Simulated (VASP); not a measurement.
# YC2 (I4/mmm) in VASP: single point with r2SCAN

Aim: the single point of YC2 with r2SCAN.

Everything below comes from runs of VASP 6.6.1. Logs are shortened: lines on timing, memory, paths and dates and some standing lists are left out, and cuts for length are marked.

### 1 The cell of the first run

Symmetry: I4/mmm, No. 139, tetragonal system. The conventional cell has a = 3.822 Å, b = 3.822 Å, c = 6.291 Å, α = 90.00°, β = 90.00°, γ = 90.00°. Y (site symmetry 4/mmm) has 10 C at 2.50 to 2.78 Å within 3.3 Å. C (site symmetry 4mm) has 1 C at 1.30 Å within 1.7 Å.

### 2 Single point, r2SCAN (15.32 Å³/atom)

POSCAR

```
YC2
1.0
   -1.9112124700      1.9112124700      3.1452691998
    1.9112124700     -1.9112124700      3.1452691998
    1.9112124700      1.9112124700     -3.1452691998
Y C
1 2
Direct
    0.0000000000      0.0000000000      0.0000000000
    0.3969580443      0.3969580443      0.0000000000
    0.6030419557      0.6030419557      0.0000000000
```

INCAR.step1

```
  ALGO = Normal
  EDIFF = 1E-4
  ENCUT = 520
  GGA = PE
  ISMEAR = 0
  LASPH = True
  LCHARG = False
  LREAL = False
  LWAVE = True
  NBANDS = 16
  NELM = 100
  PREC = Accurate
  SIGMA = 0.1
```

INCAR.step2

```
  ALGO = Normal
  EDIFF = 1E-6
  ENCUT = 520
  ISIF = 2
  ISMEAR = 0
  ISTART = 1
  LASPH = True
  LCHARG = False
  LMIXTAU = True
  LREAL = False
  LWAVE = False
  METAGGA = R2SCAN
  NBANDS = 16
  NELM = 100
  PREC = Accurate
  SIGMA = 0.1
```

KPOINTS

```
k-points
0
Gamma
  16 16 16
```

Potentials or basis: VASP PAW PBE potentials, release 64 (Y_sv, C).

Launch:

```bash
> cat potpaw_PBE.64/Y_sv/POTCAR potpaw_PBE.64/C/POTCAR > POTCAR
> cp INCAR.step1 INCAR
> mpirun -np 1 vasp_std > vasp.out
> cp INCAR.step2 INCAR
> mpirun -np 1 vasp_std > vasp.out
```

OUTCAR:

```text
EDIFF = 1E-6
   ENCUT = 520
   ISIF = 2
   ISMEAR = 0
   ISTART = 1
   LASPH = True
   LREAL = False
   METAGGA = R2SCAN
   NELM = 100
   PREC = Accurate

 ion  position               nearest neighbor table
   1  0.000  0.000  0.000-   2 2.50   3 2.50   3 2.78   2 2.78   3 2.78   3 2.78   3 2.78   2 2.78
                             2 2.78   2 2.78
   2  0.397  0.397  0.000-   3 1.30   1 2.50   1 2.78   1 2.78   1 2.78   1 2.78
   3  0.603  0.603  0.000-   2 1.30   1 2.50   1 2.78   1 2.78   1 2.78   1 2.78

  LATTYP: Found a body centered tetragonal cell.
 ALAT       =     3.8224249400
 C/A-ratio  =     1.6456931132

  Lattice vectors:

 A1 = (  -1.9112124700,   1.9112124700,   3.1452691998)
 A2 = (   1.9112124700,  -1.9112124700,   3.1452691998)
 A3 = (   1.9112124700,   1.9112124700,  -3.1452691998)

Analysis of symmetry for initial positions (statically):
=====================================================================
 Subroutine PRICEL returns:
 Original cell was already a primitive cell.

 Routine SETGRP: Setting up the symmetry group for a
 body centered tetragonal supercell.

 Subroutine GETGRP returns: Found 16 space group operations
 (whereof 16 operations were pure point group operations)
 out of a pool of 16 trial point group operations.

The static configuration has the point symmetry D_4h.

Analysis of symmetry for dynamics (positions and initial velocities):
=====================================================================
 Subroutine PRICEL returns:
 Original cell was already a primitive cell.

 Routine SETGRP: Setting up the symmetry group for a
 body centered tetragonal supercell.

 Subroutine GETGRP returns: Found 16 space group operations
 (whereof 16 operations were pure point group operations)
 out of a pool of 16 trial point group operations.

The dynamic configuration has the point symmetry D_4h.

 Subroutine INISYM returns: Found 16 space group operations
 (whereof 16 operations are pure point group operations),
 and found     1 'primitive' translations

----------------------------------------------------------------------------------------

                                     Primitive cell

  volume of cell :      45.9553

[... 86 lines left out ...]
   LSORBIT =      F    spin-orbit coupling
   LASPH  =      T    aspherical Exc in radial PAW
   ENCUT  =  520.0 eV  38.22 Ry    6.18 a.u.   7.71  7.71  7.71*2*pi/ulx,y,z
   NELM   =    100;   NELMIN=  2; NELMDL=  0     # of ELM steps
   EDIFF  = 0.1E-05   stopping-criterion for ELM
   LREAL  =      F    real-space projection
   EDIFFG = 0.1E-04   stopping-criterion for IOM
   NSW    =      0    number of steps for IOM
   IBRION =     -1    ionic relax: 0-MD 1-quasi-New 2-CG
   NFREE  =      0    steps in history (QN), initial steepest desc. (CG)
   ISIF   =      2    stress and relaxation
   ISYM   =      2    0-nonsym 1-usesym 2-fastsym
   POTIM  = 0.5000    time-step for ionic-motion
   TEBEG  =    0.0;   TEEND  =   0.0 temperature during run
   PSTRESS=    0.0 pullay stress
   NELECT =      19.0000    total number of electrons
   NUPDOWN=      -1.0000    fix difference up-down
   EMIN   =  10.00;   EMAX   =-10.00  energy-range for DOS
   EFERMI =   0.00;   METHOD = LEGACY
   ISMEAR =     0;   SIGMA  =   0.10  broadening in eV -4-tet -1-fermi 0-gaus
   EFERMI_NEDOS =   21; number of points for ismear=-14 and -15
   IALGO  =     38    algorithm
   IMIX   =      4    mixing-type and parameters
     AMIX     =   0.40;   BMIX     =  1.00
     AMIX_MAG =   1.60;   BMIX_MAG =  1.00
  volume/ion in A,a.u.               =      15.32       103.37
  Fermi-wavevector in a.u.,A,eV,Ry     =   1.219591  2.304692 20.237327  1.487402
  Thomas-Fermi vector in A             =   2.354838
   LORBIT       =      0    0 simple, 1 ext, 2 COOP (PROOUT), +10 PAW based schemes
   METAGGA = R2SCAN    functional components
   LHFCALC =     F    Hartree Fock is set to
   AEXX    =    0.0000 exact exchange contribution
   IVDW    =     0    specifies the selected vdW correction
   LEPSILON=     F    determine dielectric tensor
   LRPA    =     F    only Hartree local field effects (RPA)
 non-spin polarized calculation
 Gauss-broadening in eV      SIGMA  =   0.10
  energy-cutoff  :      520.00
  volume of cell :       45.96
 maximum number of plane-waves:      1260
   NGX = 15   NGY = 15   NGZ = 15

 number of electron      19.0000001 magnetization

 Free energy of the ion-electron system (eV)
  ---------------------------------------------------
  ext. energy  EPLUGINS =         0.00000000
  ---------------------------------------------------
  free energy    TOTEN  =       -41.16492658 eV

  energy without entropy =      -41.16082243  energy(sigma->0) =      -41.16287450

 E-fermi :   4.6917     XC(G=0): -10.8486

 val. band max:        4.6716004083   @ k =   0.2500   0.1875   0.0625
 cond. band min:       4.6946452285   @ k =  -0.1250   0.1250   0.1250
 fundamental gap:      0.0230448202
 Fermi energy:         4.6917027046

 k-point     1 :       0.0000    0.0000    0.0000
  band No.  band energies     occupation
      1     -40.1294      2.00000
      2     -19.4378      2.00000
      3     -19.4378      2.00000
      4     -19.2127      2.00000
      5     -11.8765      2.00000
      6      -1.3456      2.00000
[... 433 lines left out ...]
      3     -19.4431      2.00000
      4     -19.2152      2.00000
      5     -11.8372      2.00000
      6      -1.3433      2.00000
[... 8 lines left out ...]
     15      11.9518      0.00000
     16      12.3110      0.00000

 [... further k-points ...]

------------------------ aborting loop because EDIFF is reached ----------------------------------------

  FORCE on cell =-STRESS in cart. coord.  units (eV):
  Direction    XX          YY          ZZ          XY          YZ          ZX
  --------------------------------------------------------------------------------------
  -------------------------------------------------------------------------------------
  Total       -2.5009252     -2.5009252     -2.3457334      0.0000000     -0.0000000      0.0000000
  in kB      -87.1917778    -87.1917778    -81.7811989      0.0000000     -0.0000000      0.0000000
  external PRESSURE =     -85.3882515 kB  Pullay stress =       0.0000000 kB

 VOLUME and BASIS-vectors are now :
 -----------------------------------------------------------------------------
  energy-cutoff  :      520.00
  volume of cell :       45.96
      direct lattice vectors                 reciprocal lattice vectors
    -1.911212470  1.911212470  3.145269200     0.000000000  0.261614032  0.158968905
     1.911212470 -1.911212470  3.145269200     0.261614032  0.000000000  0.158968905
     1.911212470  1.911212470 -3.145269200     0.261614032  0.261614032  0.000000000

 POSITION                                       TOTAL-FORCE (eV/Angst)
 -----------------------------------------------------------------------------------
      0.00000      0.00000      0.00000        -0.000000     -0.000000     -0.000000
      0.00000      0.00000      2.49708         0.000000      0.000000     -0.163508
      0.00000      0.00000      3.79346         0.000000      0.000000      0.163508
 -----------------------------------------------------------------------------------
    total drift:                                0.000000      0.000000      0.000000

  FREE ENERGIE OF THE ION-ELECTRON SYSTEM (eV)
  ---------------------------------------------------
  free  energy   TOTEN  =       -41.1649265771 eV

  energy  without entropy=      -41.1608224318  energy(sigma->0) =      -41.16287450
```

OSZICAR.step1:

```text
N       E                     dE             d eps       ncg     rms          rms(c)
DAV:   1     0.593801176491E+02    0.59380E+02   -0.94822E+03 11168   0.110E+03
DAV:   2    -0.259511825026E+02   -0.85331E+02   -0.82432E+02 15232   0.227E+02
DAV:   3    -0.295781104447E+02   -0.36269E+01   -0.36125E+01 15184   0.402E+01
DAV:   4    -0.296758416967E+02   -0.97731E-01   -0.97702E-01 15968   0.611E+00
DAV:   5    -0.296771378527E+02   -0.12962E-02   -0.12961E-02 14616   0.617E-01    0.215E+01
DAV:   6    -0.255370970187E+02    0.41400E+01   -0.11129E+01 13272   0.187E+01    0.200E+01
DAV:   7    -0.254256311897E+02    0.11147E+00   -0.18705E+00 17528   0.717E+00    0.143E+01
DAV:   8    -0.254587995353E+02   -0.33168E-01   -0.51441E-01 13024   0.379E+00    0.331E+00
DAV:   9    -0.254075318131E+02    0.51268E-01   -0.24524E-01 13032   0.231E+00    0.284E-01
DAV:  10    -0.254080873033E+02   -0.55549E-03   -0.71725E-03 13592   0.563E-01    0.338E-01
DAV:  11    -0.254081006300E+02   -0.13327E-04   -0.47120E-04 15272   0.156E-01
   1 F= -.25408101E+02 E0= -.25405922E+02  d E =-.435795E-02
```

It took 8 min on 1 thread of Intel Xeon Platinum 8559C (Emerald Rapids), shared host; peak memory 0.41 GiB.

What came out:

| Property | Result |
| --- | --- |
| Free energy | -41.1649 eV |
| Pressure | -8.5 GPa |
| Largest force | 0.164 eV/Å |
| Band gap on the k mesh | zero (an odd number of electrons rules out a gap without spin polarisation) |

Forces in eV/Å, atoms in the order of the input:
```
Y    0.000  0.000  0.000
C    0.000  0.000 -0.164
C    0.000  0.000  0.164
```

Levels at points of the mesh, in eV from the Fermi level:
```tsv
k point	band 6	band 7	band 8	band 9	band 10	band 11	band 12	band 13
(0.00, 0.00, 0.00)	-6.04	-5.64	-3.77	-3.77	-0.52	-0.52	0.56	2.05
(0.50, 0.00, 0.00)	-7.97	-5.73	-5.14	-3.68	1.89	2.92	3.02	3.28
(0.50, 0.50, 0.00)	-6.42	-5.58	-4.45	-4.31	-2.62	2.74	3.58	4.55
(0.50, 0.50, 0.50)	-7.83	-4.46	-4.46	-3.36	-0.68	3.26	3.55	3.92
```

Caveat: the cell stands under tension; the PAW data sets were made with another functional, which shifts forces and pressure a little.

The gap in the log of VASP goes by the Fermi energy; the results here count the filled bands.